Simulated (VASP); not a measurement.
# La2O3 (P-3m1) in VASP: relaxation of the atoms with PBE

Aim: the relaxation of the atoms of La2O3 with PBE.

All numbers are computed with VASP 6.6.1; they aren't measurements. Logs are shortened: lines on timing, memory, paths and dates and some standing lists are left out, and cuts for length are marked.

## (1) The cell of the first run

The structure is trigonal, space group P-3m1 (No. 164). Conventional cell: a = 3.940 Å, b = 3.940 Å, c = 6.187 Å, α = 90.00°, β = 90.00°, γ = 120.00°. Within 3.1 Å of La (site symmetry 3m) lie 7 O at 2.37 to 2.74 Å. Within 3.2 Å of O (site symmetry 3m) lie 4 La at 2.37 to 2.46 Å and 6 O at 2.90 to 3.16 Å. O (site symmetry -3m) has 6 La at 2.74 Å and 6 O at 3.16 Å within 3.6 Å.

## (2) Relaxation of the atoms, PBE

Contents of INCAR:

```
SYSTEM = La2O3
PREC     = Accurate       ! precision mode
ENCUT    = 520            ! plane-wave cutoff, eV
EDIFF    = 1E-6           ! SCF threshold, eV
ISMEAR   = -1             ! smearing method
SIGMA    = 0.01           ! smearing width, eV
LREAL    = Auto         
LASPH    = .True.         ! aspherical terms in the spheres
NELM     = 60             ! most SCF steps
ALGO     = Normal         ! electronic algorithm
ISIF     = 2              ! what is computed and relaxed
LWAVE    = .False.        ! write WAVECAR
LCHARG   = .False.        ! write CHGCAR
GGA      = PE             ! functional
IBRION   = 2              ! ionic algorithm
NSW      = 80             ! ionic steps
EDIFFG   = -0.015         ! ionic threshold
```

Contents of KPOINTS:

```
Automatic mesh
0
Gamma
  1 1 1
  0 0 0
```

Contents of POSCAR:

```
La2O3
1.0
    7.8809178958     -0.0000000579      0.0000000000
   -3.9404588978      6.8250751318      0.0000000000
    0.0000000000      0.0000000000     12.3746659961
La O
16 24
Direct
    0.3333333334      0.1666666666      0.3763138269
    0.1666666666      0.3333333334      0.1236861731
    0.3333333334      0.1666666666      0.8763138269
    0.1666666666      0.3333333334      0.6236861731
    0.3333333334      0.6666666666      0.3763138269
    0.1666666666      0.8333333333      0.1236861731
    0.3333333334      0.6666666666      0.8763138269
    0.1666666666      0.8333333333      0.6236861731
    0.8333333333      0.1666666666      0.3763138269
    0.6666666666      0.3333333334      0.1236861731
    0.8333333333      0.1666666666      0.8763138269
    0.6666666666      0.3333333334      0.6236861731
    0.8333333333      0.6666666666      0.3763138269
    0.6666666666      0.8333333333      0.1236861731
    0.8333333333      0.6666666666      0.8763138269
    0.6666666666      0.8333333333      0.6236861731
    0.3333333334      0.1666666666      0.1773472411
    0.1666666666      0.3333333334      0.3226527589
    0.0000000000      0.0000000000      0.0000000000
    0.3333333334      0.1666666666      0.6773472411
    0.1666666666      0.3333333334      0.8226527589
    0.0000000000      0.0000000000      0.5000000000
    0.3333333334      0.6666666666      0.1773472411
    0.1666666666      0.8333333333      0.3226527589
    0.0000000000      0.5000000000      0.0000000000
    0.3333333334      0.6666666666      0.6773472411
    0.1666666666      0.8333333333      0.8226527589
    0.0000000000      0.5000000000      0.5000000000
    0.8333333333      0.1666666666      0.1773472411
    0.6666666666      0.3333333334      0.3226527589
    0.5000000000      0.0000000000      0.0000000000
    0.8333333333      0.1666666666      0.6773472411
    0.6666666666      0.3333333334      0.8226527589
    0.5000000000      0.0000000000      0.5000000000
    0.8333333333      0.6666666666      0.1773472411
    0.6666666666      0.8333333333      0.3226527589
    0.5000000000      0.5000000000      0.0000000000
    0.8333333333      0.6666666666      0.6773472411
    0.6666666666      0.8333333333      0.8226527589
    0.5000000000      0.5000000000      0.5000000000
```

Potentials or basis: VASP PAW PBE potentials, release 64 (La, O).

On the command line:

```
$ cat potpaw_PBE.64/La/POTCAR potpaw_PBE.64/O/POTCAR > POTCAR
$ mpirun -np 1 vasp_gam > vasp.out
```

OUTCAR:

```text
SYSTEM = La2O3
   PREC = Accurate
   ENCUT = 520
   EDIFF = 1E-6
   ISMEAR = -1
   LREAL = Auto
   LASPH = .True.
   NELM = 60
   ISIF = 2
   GGA = PE
   IBRION = 2
   NSW = 80
   EDIFFG = -0.015

 ion  position               nearest neighbor table
   1  0.333  0.167  0.376-  30 2.37  24 2.37  18 2.37  17 2.46  34 2.74  40 2.74  22 2.74
   2  0.167  0.333  0.124-  23 2.37  29 2.37  17 2.37  18 2.46  25 2.74  19 2.74  37 2.74
   3  0.333  0.167  0.876-  33 2.37  27 2.37  21 2.37  20 2.46  31 2.74  37 2.74  19 2.74
   4  0.167  0.333  0.624-  26 2.37  32 2.37  20 2.37  21 2.46  28 2.74  22 2.74  40 2.74
   5  0.333  0.667  0.376-  18 2.37  36 2.37  24 2.37  23 2.46  40 2.74  34 2.74  28 2.74
   6  0.167  0.833  0.124-  17 2.37  35 2.37  23 2.37  24 2.46  25 2.74  19 2.74  31 2.74
[... 8 lines left out ...]
  15  0.833  0.667  0.876-  33 2.37  27 2.37  39 2.37  38 2.46  37 2.74  25 2.74  19 2.74
  16  0.667  0.833  0.624-  26 2.37  32 2.37  38 2.37  39 2.46  40 2.74  34 2.74  22 2.74
  17  0.333  0.167  0.177-  10 2.37   6 2.37   2 2.37   1 2.46
  18  0.167  0.333  0.323-   5 2.37   9 2.37   1 2.37   2 2.46
  19  0.000  0.000  0.000-   6 2.74  11 2.74   2 2.74  15 2.74  14 2.74   3 2.74
  20  0.333  0.167  0.677-  12 2.37   8 2.37   4 2.37   3 2.46
  21  0.167  0.333  0.823-   7 2.37  11 2.37   3 2.37   4 2.46
  22  0.000  0.000  0.500-   8 2.74   9 2.74   4 2.74  13 2.74   1 2.74  16 2.74
[... 23 lines left out ...]
  Lattice vectors:

 A1 = (   7.8809178958,  -0.0000000579,   0.0000000000)
 A2 = (  -3.9404588978,   6.8250751318,   0.0000000000)
 A3 = (   0.0000000000,   0.0000000000,  12.3746659961)

Analysis of symmetry for initial positions (statically):
=====================================================================
 Subroutine PRICEL returns following result:

  LATTYP: Found a hexagonal cell.
 ALAT       =     3.9404589487
 C/A-ratio  =     1.5702061812

  Lattice vectors:

 A1 = (   3.9404589487,  -0.0000000290,   0.0000000000)
 A2 = (  -1.9702294489,   3.4125375659,   0.0000000000)
 A3 = (   0.0000000000,   0.0000000000,   6.1873329981)

   8 primitive cells build up your supercell.

 Routine SETGRP: Setting up the symmetry group for a
 hexagonal supercell.

 Subroutine GETGRP returns: Found 12 space group operations
 (whereof 12 operations were pure point group operations)
 out of a pool of 24 trial point group operations.

The static configuration has the point symmetry D_3d.

Analysis of symmetry for dynamics (positions and initial velocities):
=====================================================================
 Subroutine PRICEL returns following result:

  LATTYP: Found a hexagonal cell.
 ALAT       =     3.9404589487
 C/A-ratio  =     1.5702061812

  Lattice vectors:

 A1 = (   3.9404589487,  -0.0000000290,   0.0000000000)
 A2 = (  -1.9702294489,   3.4125375659,   0.0000000000)
 A3 = (   0.0000000000,   0.0000000000,   6.1873329981)

   8 primitive cells build up your supercell.

 Routine SETGRP: Setting up the symmetry group for a
 hexagonal supercell.

 Subroutine GETGRP returns: Found 12 space group operations
 (whereof 12 operations were pure point group operations)
 out of a pool of 24 trial point group operations.

The dynamic configuration has the point symmetry D_3d.

 Subroutine INISYM returns: Found 12 space group operations
 (whereof 12 operations are pure point group operations),
 and found     8 'primitive' translations

----------------------------------------------------------------------------------------

                                     Primitive cell

  volume of cell :      83.2008

  direct lattice vectors                    reciprocal lattice vectors
     3.940458949 -0.000000029  0.000000000     0.253777547  0.146518532  0.000000000
    -1.970229449  3.412537566  0.000000000     0.000000002  0.293037068  0.000000000
     0.000000000  0.000000000  6.187332998     0.000000000  0.000000000  0.161620524

  length of vectors
     3.940458949  3.940458948  6.187332998     0.293037068  0.293037068  0.161620524

  position of ions in fractional coordinates (direct lattice)
     0.666666667  0.333333333  0.752627654
     0.333333333  0.666666667  0.247372346
     0.666666667  0.333333333  0.354694482
     0.333333333  0.666666667  0.645305518
     1.000000000  0.000000000  1.000000000

  ion indices of the primitive-cell ions
   primitive index   ion index
                 1           1
                 2           4
                 3          17
                 4          18
                 5          34

----------------------------------------------------------------------------------------

 KPOINTS: Automatic mesh

Automatic generation of k-mesh.
 Grid dimensions read from file:
 generate k-points for:    1    1    1

 Generating k-lattice:

  Cartesian coordinates                     Fractional coordinates (reciprocal lattice)
     0.126888773  0.073259266  0.000000000     1.000000000  0.000000000  0.000000000
     0.000000001  0.146518534  0.000000000     0.000000000  1.000000000  0.000000000
     0.000000000  0.000000000  0.080810262     0.000000000  0.000000000  1.000000000

  Length of vectors
     0.146518534  0.146518534  0.080810262

  Shift w.r.t. Gamma in fractional coordinates (k-lattice)
     0.000000000  0.000000000  0.000000000

 Subroutine IBZKPT returns following result:
 ===========================================

 Found      1 irreducible k-points:

 Following reciprocal coordinates:
            Coordinates               Weight
  0.000000  0.000000  0.000000      1.000000
   k-points           NKPTS =      1   k-points in BZ     NKDIM =      1   number of bands    NBANDS=    192
   number of dos      NEDOS =    301   number of ions     NIONS =     40
   total plane-waves  NPLWV = 345600
   dimension x,y,z NGX =    60 NGY =   60 NGZ =   96
   dimension x,y,z NGXF=   120 NGYF=  120 NGZF=  192
   ions per type =              16  24
   NGX,Y,Z   is equivalent  to a cutoff of  12.66, 12.66, 12.90 a.u.
   NGXF,Y,Z  is equivalent  to a cutoff of  25.31, 25.31, 25.79 a.u.
 SYSTEM =  La2O3
   PREC   = accura    normal or accurate (medium, high low for compatibility)
   ISTART =      0    job   : 0-new  1-cont  2-samecut
   ICHARG =      2    charge: 1-file 2-atom 10-const
   ISPIN  =      1    spin polarized calculation?
   LNONCOLLINEAR =      F non collinear calculations
   LSORBIT =      F    spin-orbit coupling
   LASPH  =      T    aspherical Exc in radial PAW
   ENCUT  =  520.0 eV  38.22 Ry    6.18 a.u.  14.65 14.65 23.01*2*pi/ulx,y,z
   NELM   =     60;   NELMIN=  2; NELMDL= -5     # of ELM steps
   EDIFF  = 0.1E-05   stopping-criterion for ELM
   LREAL  =      T    real-space projection
   EDIFFG = -.1E-01   stopping-criterion for IOM
   NSW    =     80    number of steps for IOM
   IBRION =      2    ionic relax: 0-MD 1-quasi-New 2-CG
   NFREE  =      1    steps in history (QN), initial steepest desc. (CG)
   ISIF   =      2    stress and relaxation
   ISYM   =      2    0-nonsym 1-usesym 2-fastsym
   POTIM  = 0.5000    time-step for ionic-motion
   TEBEG  =    0.0;   TEEND  =   0.0 temperature during run
   PSTRESS=    0.0 pullay stress
   NELECT =     320.0000    total number of electrons
   NUPDOWN=      -1.0000    fix difference up-down
   EMIN   =  10.00;   EMAX   =-10.00  energy-range for DOS
   EFERMI =   0.00;   METHOD = LEGACY
   ISMEAR =    -1;   SIGMA  =   0.01  broadening in eV -4-tet -1-fermi 0-gaus
   EFERMI_NEDOS =   21; number of points for ismear=-14 and -15
   IALGO  =     38    algorithm
   IMIX   =      4    mixing-type and parameters
     AMIX     =   0.40;   BMIX     =  1.00
     AMIX_MAG =   1.60;   BMIX_MAG =  1.00
  volume/ion in A,a.u.               =      16.64       112.29
  Fermi-wavevector in a.u.,A,eV,Ry     =   1.282485  2.423545 22.378420  1.644767
  Thomas-Fermi vector in A             =   2.414794
   LORBIT       =      0    0 simple, 1 ext, 2 COOP (PROOUT), +10 PAW based schemes
   GGA     = PE    functional components
   LHFCALC =     F    Hartree Fock is set to
   AEXX    =    0.0000 exact exchange contribution
   IVDW    =     0    specifies the selected vdW correction
   LEPSILON=     F    determine dielectric tensor
   LRPA    =     F    only Hartree local field effects (RPA)
 conjugate gradient relaxation of ions
 non-spin polarized calculation
  energy-cutoff  :      520.00
  volume of cell :      665.61
 maximum number of plane-waves:      8979
 NGX is ok and might be reduce to    60
   NGX = 29   NGY = 29   NGZ = 47

--------------------------------------- Ionic step        1  -------------------------------------------

 number of electron     319.9999903 magnetization

 Free energy of the ion-electron system (eV)
  ---------------------------------------------------
  ext. energy  EPLUGINS =         0.00000000
  ---------------------------------------------------
  free energy    TOTEN  =      -332.81913378 eV

  energy without entropy =     -332.81913378  energy(sigma->0) =     -332.81913378

------------------------ aborting loop because EDIFF is reached ----------------------------------------

  FORCE on cell =-STRESS in cart. coord.  units (eV):
  Direction    XX          YY          ZZ          XY          YZ          ZX
  --------------------------------------------------------------------------------------
  -------------------------------------------------------------------------------------
  Total        4.1947164      4.1947164      0.8907755     -0.0000000      0.0000000      0.0000000
  in kB       10.0970723     10.0970723      2.1441794     -0.0000000      0.0000000      0.0000000
  external PRESSURE =       7.4461080 kB  Pullay stress =       0.0000000 kB
[... 281 lines left out ...]
  energy  without entropy=     -332.8408232530  energy(sigma->0) =     -332.84082325

--------------------------------------- Ionic step        5  -------------------------------------------

 number of electron     319.9999876 magnetization

 Free energy of the ion-electron system (eV)
  ---------------------------------------------------
  ext. energy  EPLUGINS =         0.00000000
  ---------------------------------------------------
  free energy    TOTEN  =      -332.84532464 eV

  energy without entropy =     -332.84532464  energy(sigma->0) =     -332.84532464

 E-fermi :   6.1811     XC(G=0): -10.3737

 val. band max:        5.8392887991   @ k =   0.0000   0.0000   0.0000
 cond. band min:       9.6426909222   @ k =   0.0000   0.0000   0.0000
 fundamental gap:      3.8034021231
 Fermi energy:         6.1811260216

 k-point     1 :       0.0000    0.0000    0.0000
  band No.  band energies     occupation
      1     -24.0483      2.00000
      2     -23.9576      2.00000
      3     -23.9216      2.00000
      4     -23.8494      2.00000
      5     -23.8494      2.00000
      6     -23.8494      2.00000
[... 164 lines left out ...]
    171      10.4383      0.00000
    172      10.4383      0.00000
 [bands above 172 left out]

------------------------ aborting loop because EDIFF is reached ----------------------------------------

  FORCE on cell =-STRESS in cart. coord.  units (eV):
  Direction    XX          YY          ZZ          XY          YZ          ZX
  --------------------------------------------------------------------------------------
  -------------------------------------------------------------------------------------
  Total        3.6017959      3.6017959      1.9907987     -0.0000000      0.0000000     -0.0000000
  in kB        8.6698575      8.6698575      4.7920375     -0.0000000      0.0000000     -0.0000000
  external PRESSURE =       7.3772508 kB  Pullay stress =       0.0000000 kB
[... 55 lines left out ...]
  FREE ENERGIE OF THE ION-ELECTRON SYSTEM (eV)
  ---------------------------------------------------
  free  energy   TOTEN  =      -332.8453246372 eV

  energy  without entropy=     -332.8453246372  energy(sigma->0) =     -332.84532464

 reached required accuracy - stopping structural energy minimisation
```

It took 37 min on 1 thread of Intel Xeon Platinum 8259CL at 2.50GHz (Skylake/Cascade Lake), shared host; peak memory 0.81 GiB.

What came out:

```
Free energy                  : -332.8453 eV
Energy gained by relaxing    : 0.7 meV/atom
Ionic steps                  : 5
Pressure after relaxing      : 0.7 GPa
Largest force after relaxing : 0.008 eV/Å
Band gap on the k mesh       : 3.80 eV
```

Forces in eV/Å, atoms in the order of the input:
```
La   0.000  0.000 -0.001
La   0.000  0.000  0.001
La   0.000  0.000 -0.001
La   0.000  0.000  0.001
La   0.000  0.000 -0.001
La   0.000  0.000  0.001
La   0.000  0.000 -0.001
La   0.000  0.000  0.001
La   0.000  0.000 -0.001
La   0.000  0.000  0.001
La   0.000  0.000 -0.001
La   0.000  0.000  0.001
La   0.000  0.000 -0.001
La   0.000  0.000  0.001
La   0.000  0.000 -0.001
La   0.000  0.000  0.001
O    0.000  0.000 -0.008
O    0.000  0.000  0.008
O    0.000  0.000  0.000
O    0.000  0.000 -0.008
O    0.000  0.000  0.008
O    0.000  0.000  0.000
O    0.000  0.000 -0.008
O    0.000  0.000  0.008
O    0.000  0.000  0.000
O    0.000  0.000 -0.008
O    0.000  0.000  0.008
O    0.000  0.000  0.000
O    0.000  0.000 -0.008
O    0.000  0.000  0.008
O    0.000  0.000  0.000
O    0.000  0.000 -0.008
O    0.000  0.000  0.008
O    0.000  0.000  0.000
O    0.000  0.000 -0.008
O    0.000  0.000  0.008
O    0.000  0.000  0.000
O    0.000  0.000 -0.008
O    0.000  0.000  0.008
O    0.000  0.000  0.000
```

Step by step:
| step | energy change (eV) | largest force (eV/Å) | pressure (GPa) |
| --- | --- | --- | --- |
| 1 | 0.0000 | 0.1520 | 0.74 |
| 2 | -0.0144 | 0.0916 | 0.67 |
| 3 | -0.0212 | 0.0816 | 0.61 |
| 4 | -0.0217 | 0.1021 | 0.57 |
| 5 | -0.0262 | 0.0079 | 0.74 |

Final structure:
```xyz
40
Lattice="7.8809 0.0000 0.0000 -3.9405 6.8251 0.0000 0.0000 0.0000 12.3747" Properties=species:S:1:pos:R:3 pbc="T T T"
La    1.9702    1.1375    4.6530
La    0.0000    2.2750    1.5343
La    1.9702    1.1375   10.8404
La    0.0000    2.2750    7.7216
La    0.0000    4.5501    4.6530
La   -1.9702    5.6876    1.5343
La    0.0000    4.5501   10.8404
La   -1.9702    5.6876    7.7216
La    5.9107    1.1375    4.6530
La    3.9405    2.2750    1.5343
La    5.9107    1.1375   10.8404
La    3.9405    2.2750    7.7216
La    3.9405    4.5501    4.6530
La    1.9702    5.6876    1.5343
La    3.9405    4.5501   10.8404
La    1.9702    5.6876    7.7216
O     1.9702    1.1375    2.2172
O     0.0000    2.2750    3.9701
O     0.0000    0.0000    0.0000
O     1.9702    1.1375    8.4045
O     0.0000    2.2750   10.1575
O     0.0000    0.0000    6.1873
O     0.0000    4.5501    2.2172
O    -1.9702    5.6876    3.9701
O    -1.9702    3.4125    0.0000
O     0.0000    4.5501    8.4045
O    -1.9702    5.6876   10.1575
O    -1.9702    3.4125    6.1873
O     5.9107    1.1375    2.2172
O     3.9405    2.2750    3.9701
O     3.9405    0.0000    0.0000
O     5.9107    1.1375    8.4045
O     3.9405    2.2750   10.1575
O     3.9405    0.0000    6.1873
O     3.9405    4.5501    2.2172
O     1.9702    5.6876    3.9701
O     1.9702    3.4125    0.0000
O     3.9405    4.5501    8.4045
O     1.9702    5.6876   10.1575
O     1.9702    3.4125    6.1873
```

Caveat: the k points lie up to 0.92 Å⁻¹ apart; spin-orbit coupling is left out, which moves the levels of the heavy elements.
